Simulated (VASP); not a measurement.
# TaRu (P4/mmm) in VASP: notebook

The runs below take TaRu through single point, with PBEsol.

Program: VASP 6.6.1. These are calculated values, not measurements. Logs are shortened: lines on timing, memory, paths and dates and some standing lists are left out, and cuts for length are marked.

**1. The cell of the first run**

Symmetry: P4/mmm, No. 123, tetragonal system. Conventional cell: a = 2.930 Å, b = 2.930 Å, c = 3.282 Å, α = 90.00°, β = 90.00°, γ = 90.00°. Within 3.5 Å of Ta (site symmetry 4/mmm) lie 8 Ru at 2.64 Å and 6 Ta at 2.93 to 3.28 Å. Within 3.5 Å of Ru (site symmetry 4/mmm) lie 8 Ta at 2.64 Å and 6 Ru at 2.93 to 3.28 Å.

**2. Single point, PBEsol, collinear spin, ferromagnetic start (14.09 Å³/atom)**

INCAR reads:

```
SYSTEM = TaRu
PREC     = Accurate       ! precision mode
ENCUT    = 520            ! plane-wave cutoff, eV
EDIFF    = 1E-6           ! SCF threshold, eV
ISMEAR   = 0              ! smearing method
SIGMA    = 0.15           ! smearing width, eV
LREAL    = .False.        ! projectors in reciprocal space
LASPH    = .True.         ! aspherical terms in the spheres
NELM     = 150            ! most SCF steps
ALGO     = Normal         ! electronic algorithm
ISIF     = 2              ! what is computed and relaxed
LWAVE    = .False.        ! write WAVECAR
LCHARG   = .False.        ! write CHGCAR
ISPIN    = 2              ! spin polarisation
MAGMOM   = 0 0.75         ! initial moments
LORBIT   = 11             ! projections on sites
NUPDOWN  = 0.75           ! fixed moment
LMAXMIX  = 4              ! l up to which the mixer works
GGA      = PS             ! functional
NBANDS   = 24             ! bands
```

KPOINTS reads:

```
Automatic mesh
0
Gamma
  16 16 14
  0 0 0
```

POSCAR reads:

```
TaRu
1.0
    2.9298552114      0.0000000000      0.0000000000
    0.0000000000      2.9298552114      0.0000000000
    0.0000000000      0.0000000000      3.2823661185
Ta Ru
1 1
Direct
    0.5000000000      0.5000000000      0.5000000000
    0.0000000000      0.0000000000      0.0000000000
```

Potentials or basis: VASP PAW PBE potentials, release 64 (Ta_pv, Ru_pv).

Launch:

```bash
cat potpaw_PBE.64/Ta_pv/POTCAR potpaw_PBE.64/Ru_pv/POTCAR > POTCAR
mpirun -np 1 vasp_std > vasp.out
```

OUTCAR:

```text
SYSTEM = TaRu
   PREC = Accurate
   ENCUT = 520
   EDIFF = 1E-6
   ISMEAR = 0
   LREAL = .False.
   LASPH = .True.
   NELM = 150
   ISIF = 2
   ISPIN = 2
   LORBIT = 11
   NUPDOWN = 0.75
   GGA = PS

 ion  position               nearest neighbor table
   1  0.500  0.500  0.500-   2 2.64   2 2.64   2 2.64   2 2.64   2 2.64   2 2.64   2 2.64   2 2.64

   2  0.000  0.000  0.000-   1 2.64   1 2.64   1 2.64   1 2.64   1 2.64   1 2.64   1 2.64   1 2.64

  LATTYP: Found a simple tetragonal cell.
 ALAT       =     2.9298552114
 C/A-ratio  =     1.1203168354

  Lattice vectors:

 A1 = (   2.9298552114,   0.0000000000,   0.0000000000)
 A2 = (   0.0000000000,   2.9298552114,   0.0000000000)
 A3 = (   0.0000000000,   0.0000000000,   3.2823661185)

Analysis of symmetry for initial positions (statically):
=====================================================================
 Subroutine PRICEL returns:
 Original cell was already a primitive cell.

 Routine SETGRP: Setting up the symmetry group for a
 simple tetragonal supercell.

 Subroutine GETGRP returns: Found 16 space group operations
 (whereof 16 operations were pure point group operations)
 out of a pool of 16 trial point group operations.

The static configuration has the point symmetry D_4h.

Analysis of symmetry for dynamics (positions and initial velocities):
=====================================================================
 Subroutine PRICEL returns:
 Original cell was already a primitive cell.

 Routine SETGRP: Setting up the symmetry group for a
 simple tetragonal supercell.

 Subroutine GETGRP returns: Found 16 space group operations
 (whereof 16 operations were pure point group operations)
 out of a pool of 16 trial point group operations.

The dynamic configuration has the point symmetry D_4h.

Analysis of structural, dynamic, and magnetic symmetry:
=====================================================================
 Subroutine PRICEL returns:
 Original cell was already a primitive cell.

 Routine SETGRP: Setting up the symmetry group for a
 simple tetragonal supercell.

 Subroutine GETGRP returns: Found 16 space group operations
 (whereof 16 operations were pure point group operations)
 out of a pool of 16 trial point group operations.

The overall configuration has the point symmetry D_4h.

 Subroutine INISYM returns: Found 16 space group operations
 (whereof 16 operations are pure point group operations),
 and found     1 'primitive' translations

----------------------------------------------------------------------------------------

[... 110 lines left out ...]
   IMIX   =      4    mixing-type and parameters
     AMIX     =   0.40;   BMIX     =  1.00
     AMIX_MAG =   1.60;   BMIX_MAG =  1.00
  volume/ion in A,a.u.               =      14.09        95.07
  Fermi-wavevector in a.u.,A,eV,Ry     =   1.573120  2.972765 33.670406  2.474705
  Thomas-Fermi vector in A             =   2.674452
   LORBIT       =     11    0 simple, 1 ext, 2 COOP (PROOUT), +10 PAW based schemes
   GGA     = PS    functional components
   LHFCALC =     F    Hartree Fock is set to
   AEXX    =    0.0000 exact exchange contribution
   IVDW    =     0    specifies the selected vdW correction
   LEPSILON=     F    determine dielectric tensor
   LRPA    =     F    only Hartree local field effects (RPA)
 spin polarized calculation
 Gauss-broadening in eV      SIGMA  =   0.15
  energy-cutoff  :      520.00
  volume of cell :       28.18
 maximum number of plane-waves:       778
 NGX is ok and might be reduce to    24
   NGX = 11   NGY = 11   NGZ = 13

 number of electron      25.0000009 magnetization       0.7500001

 Free energy of the ion-electron system (eV)
  ---------------------------------------------------
  ext. energy  EPLUGINS =         0.00000000
  ---------------------------------------------------
  free energy    TOTEN  =       -22.93779998 eV

  energy without entropy =      -22.92111808  energy(sigma->0) =      -22.92945903

 E-fermi :  10.3323     XC(G=0): -14.0512

 val. band max:       10.9600993349   @ k =   0.3750   0.2500   0.0000
 cond. band min:      10.3331065040   @ k =   0.3125   0.0000   0.4286
 fundamental gap:     -0.6269928310
 Fermi energy:        10.9628542366

 spin component 1

 k-point     1 :       0.0000    0.0000    0.0000
  band No.  band energies     occupation
      1     -32.5702      1.00000
      2     -32.3954      1.00000
      3     -32.3954      1.00000
      4     -23.9009      1.00000
      5     -23.6923      1.00000
      6     -23.6923      1.00000
[... 637 lines left out ...]
     23      27.4248      0.00000
     24      28.6853      0.00000

 [... further k-points ...]

 spin component 2

 k-point     1 :       0.0000    0.0000    0.0000
  band No.  band energies     occupation
      1     -32.2887      1.00000
      2     -32.1654      1.00000
      3     -32.1654      1.00000
      4     -23.7413      1.00000
      5     -23.5186      1.00000
      6     -23.5186      1.00000
[... 637 lines left out ...]
     23      27.6877      0.00000
     24      28.8974      0.00000

 [... further k-points ...]
[... 5 lines left out ...]
  --------------------------------------------------------------------------------------
  -------------------------------------------------------------------------------------
  Total        5.8259838      5.8259838      5.6748427      0.0000000      0.0000000      0.0000000
  in kB      331.2840392    331.2840392    322.6896756      0.0000000      0.0000000      0.0000000
  external PRESSURE =     328.4192514 kB  Pullay stress =       0.0000000 kB

 VOLUME and BASIS-vectors are now :
 -----------------------------------------------------------------------------
  energy-cutoff  :      520.00
  volume of cell :       28.18
      direct lattice vectors                 reciprocal lattice vectors
     2.929855211  0.000000000  0.000000000     0.341313795  0.000000000  0.000000000
     0.000000000  2.929855211  0.000000000     0.000000000  0.341313795  0.000000000
     0.000000000  0.000000000  3.282366119     0.000000000  0.000000000  0.304658275

 POSITION                                       TOTAL-FORCE (eV/Angst)
 -----------------------------------------------------------------------------------
      1.46493      1.46493      1.64118         0.000000      0.000000      0.000000
      0.00000      0.00000      0.00000         0.000000      0.000000      0.000000
 -----------------------------------------------------------------------------------
    total drift:                                0.000000      0.000000     -0.000000

  FREE ENERGIE OF THE ION-ELECTRON SYSTEM (eV)
  ---------------------------------------------------
  free  energy   TOTEN  =       -22.9377999779 eV

  energy  without entropy=      -22.9211180819  energy(sigma->0) =      -22.92945903

 total charge

# of ion       s       p       d       tot
------------------------------------------
    1        0.412   6.260   2.435   9.106
    2        0.445   6.336   6.194  12.975
--------------------------------------------------
tot          0.857  12.596   8.629  22.082

 magnetization (x)

# of ion       s       p       d       tot
------------------------------------------
    1        0.006   0.016   0.266   0.288
    2        0.011   0.029   0.301   0.341
--------------------------------------------------
tot          0.017   0.044   0.567   0.629
```

OSZICAR:

```text
N       E                     dE             d eps       ncg     rms          rms(c)
DAV:   1     0.235575210827E+03    0.23558E+03   -0.13458E+04 34576   0.109E+03
DAV:   2    -0.181335083486E+02   -0.25371E+03   -0.24507E+03 38912   0.359E+02
DAV:   3    -0.240068396591E+02   -0.58733E+01   -0.58471E+01 43416   0.569E+01
DAV:   4    -0.240288128125E+02   -0.21973E-01   -0.21969E-01 37296   0.376E+00
DAV:   5    -0.240289459691E+02   -0.13316E-03   -0.13315E-03 40440   0.276E-01    0.238E+01
DAV:   6    -0.232291031539E+02    0.79984E+00   -0.20741E+00 40560   0.105E+01    0.102E+01
DAV:   7    -0.231228577939E+02    0.10625E+00   -0.20699E+00 39944   0.753E+00    0.603E+00
DAV:   8    -0.229410674513E+02    0.18179E+00   -0.89811E-01 37448   0.536E+00    0.893E-01
DAV:   9    -0.229383655686E+02    0.27019E-02   -0.98877E-03 38904   0.733E-01    0.498E-01
DAV:  10    -0.229378031674E+02    0.56240E-03   -0.42147E-04 39760   0.179E-01    0.110E-01
DAV:  11    -0.229377943542E+02    0.88132E-05   -0.18298E-04 38408   0.105E-01    0.348E-02
DAV:  12    -0.229377998380E+02   -0.54838E-05   -0.10205E-05 39992   0.234E-02    0.153E-02
DAV:  13    -0.229377999779E+02   -0.13986E-06   -0.19880E-06 25584   0.815E-03
   1 F= -.22937800E+02 E0= -.22929459E+02  d E =-.166819E-01  mag=     0.7500
```

stdout:

```text
POSCAR found type information on POSCAR TaRu
 POSCAR found :  2 types and       2 ions
 scaLAPACK will be used
 -----------------------------------------------------------------------------
|                                                                             |
|                                                                             |
|     You enforced a specific xc type in the INCAR file but a different       |
|     I HOPE YOU KNOW WHAT YOU ARE DOING!                                     |
|                                                                             |
 -----------------------------------------------------------------------------

 LDA part: xc-table for (Slater+PW92), standard interpolation
 POSCAR, INCAR and KPOINTS ok, starting setup
 FFT: planning ... GRIDC
 FFT: planning ... GRID_SOFT
 FFT: planning ... GRID
 WAVECAR not read
 entering main loop
```

It took 8.1 min on 1 thread of AMD EPYC 7R32 (Zen 2), shared host; peak memory 0.41 GiB.

Results:

```yaml
Free_energy: -22.9378 eV
Pressure: 32.8 GPa
Net_moment: 0.75 μB per cell
Site_moments: Ta +0.29; Ru +0.34 μB
Valence_electrons_inside_the_program's_atomic_spheres: Ta 9.11; Ru 12.97
```

Caveat: the cell stands under pressure; the PAW data sets were made with another functional, which shifts forces and pressure a little; spin-orbit coupling is left out, which moves the levels of the heavy elements; the total moment is fixed, so each spin has its own Fermi level and the state may be an excited one.

**3. Single point, PBEsol, collinear spin, ferromagnetic start (16.18 Å³/atom)**

This run uses another cell than the first one, of 16.18 Å³/atom.

INCAR reads:

```
SYSTEM = TaRu
  PREC = Accurate
  ENCUT = 520
  EDIFF = 1E-7
  ISMEAR = 0
  SIGMA = 0.15
  LREAL = .FALSE.
  LASPH = .TRUE.
  NELM = 150
  ALGO = Normal
  ISIF = 2
  LWAVE = .FALSE.
  LCHARG = .FALSE.
  ISPIN = 2
  MAGMOM = 0 1.2
  LORBIT = 11
  NUPDOWN = 1.2
  LMAXMIX = 4
  GGA = PS
  NBANDS = 24
```

KPOINTS reads:

```
regular mesh
0
G
  16 16 14
  0 0 0
```

POSCAR reads:

```
TaRu
1.0
    3.0681760071      0.0000000000      0.0000000000
    0.0000000000      3.0681760071      0.0000000000
    0.0000000000      0.0000000000      3.4373292346
Ta Ru
1 1
Direct
    0.5000000000      0.5000000000      0.5000000000
    0.0000000000      0.0000000000      0.0000000000
```

Potentials or basis: VASP PAW PBE potentials, release 64 (Ta_pv, Ru_pv).

Launch:

```bash
cat potpaw_PBE.64/Ta_pv/POTCAR potpaw_PBE.64/Ru_pv/POTCAR > POTCAR
mpirun -np 1 vasp_std > vasp.out
```

OUTCAR:

```text
SYSTEM = TaRu
   PREC = Accurate
   ENCUT = 520
   EDIFF = 1E-7
   ISMEAR = 0
   LREAL = .FALSE.
   LASPH = .TRUE.
   NELM = 150
   ISIF = 2
   ISPIN = 2
   LORBIT = 11
   NUPDOWN = 1.2
   GGA = PS

 ion  position               nearest neighbor table
   1  0.500  0.500  0.500-   2 2.77   2 2.77   2 2.77   2 2.77   2 2.77   2 2.77   2 2.77   2 2.77

   2  0.000  0.000  0.000-   1 2.77   1 2.77   1 2.77   1 2.77   1 2.77   1 2.77   1 2.77   1 2.77

  LATTYP: Found a simple tetragonal cell.
 ALAT       =     3.0681760071
 C/A-ratio  =     1.1203168354

  Lattice vectors:

 A1 = (   3.0681760071,   0.0000000000,   0.0000000000)
 A2 = (   0.0000000000,   3.0681760071,   0.0000000000)
 A3 = (   0.0000000000,   0.0000000000,   3.4373292346)

Analysis of symmetry for initial positions (statically):
=====================================================================
 Subroutine PRICEL returns:
 Original cell was already a primitive cell.

 Routine SETGRP: Setting up the symmetry group for a
 simple tetragonal supercell.

 Subroutine GETGRP returns: Found 16 space group operations
 (whereof 16 operations were pure point group operations)
[... 841 lines left out ...]
  band No.  band energies     occupation
      1     -33.7821      1.00000
      2     -33.7211      1.00000
      3     -33.7211      1.00000
      4     -25.7853      1.00000
      5     -25.6017      1.00000
      6     -25.6017      1.00000
[... 637 lines left out ...]
     23      24.3206      0.00000
     24      24.8935      0.00000

 [... further k-points ...]
[... 5 lines left out ...]
  --------------------------------------------------------------------------------------
  -------------------------------------------------------------------------------------
  Total       -1.7719452     -1.7719452     -1.8118810      0.0000000      0.0000000     -0.0000000
  in kB      -87.7362784    -87.7362784    -89.7136592      0.0000000      0.0000000     -0.0000000
  external PRESSURE =     -88.3954054 kB  Pullay stress =       0.0000000 kB

 VOLUME and BASIS-vectors are now :
 -----------------------------------------------------------------------------
  energy-cutoff  :      520.00
  volume of cell :       32.36
      direct lattice vectors                 reciprocal lattice vectors
     3.068176007  0.000000000  0.000000000     0.325926543  0.000000000  0.000000000
     0.000000000  3.068176007  0.000000000     0.000000000  0.325926543  0.000000000
     0.000000000  0.000000000  3.437329235     0.000000000  0.000000000  0.290923543

 POSITION                                       TOTAL-FORCE (eV/Angst)
 -----------------------------------------------------------------------------------
      1.53409      1.53409      1.71866         0.000000      0.000000      0.000000
      0.00000      0.00000      0.00000         0.000000      0.000000      0.000000
 -----------------------------------------------------------------------------------
    total drift:                                0.000000      0.000000     -0.000000

  FREE ENERGIE OF THE ION-ELECTRON SYSTEM (eV)
  ---------------------------------------------------
  free  energy   TOTEN  =       -22.9958304918 eV

  energy  without entropy=      -22.9783093454  energy(sigma->0) =      -22.98706992

 total charge

# of ion       s       p       d       tot
------------------------------------------
    1        0.372   6.198   2.240   8.810
    2        0.388   6.264   6.036  12.688
--------------------------------------------------
tot          0.761  12.462   8.276  21.498

 magnetization (x)

# of ion       s       p       d       tot
------------------------------------------
    1        0.008   0.021   0.386   0.415
    2        0.015   0.036   0.514   0.565
--------------------------------------------------
tot          0.023   0.057   0.899   0.979
```

Run time: 11 min. Hardware: 1 thread of Intel Xeon 8259CL, shared host; peak memory 0.49 GiB.

Results:

```yaml
Free_energy: -22.9958 eV
Pressure: -8.8 GPa
Net_moment: 1.20 μB per cell
Site_moments: Ta +0.41; Ru +0.56 μB
Valence_electrons_inside_the_program's_atomic_spheres: Ta 8.81; Ru 12.69
```

Caveat: the cell stands under tension; the PAW data sets were made with another functional, which shifts forces and pressure a little; spin-orbit coupling is left out, which moves the levels of the heavy elements; the total moment is fixed, so each spin has its own Fermi level and the state may be an excited one.

(Part 1 of 2 ends here.)
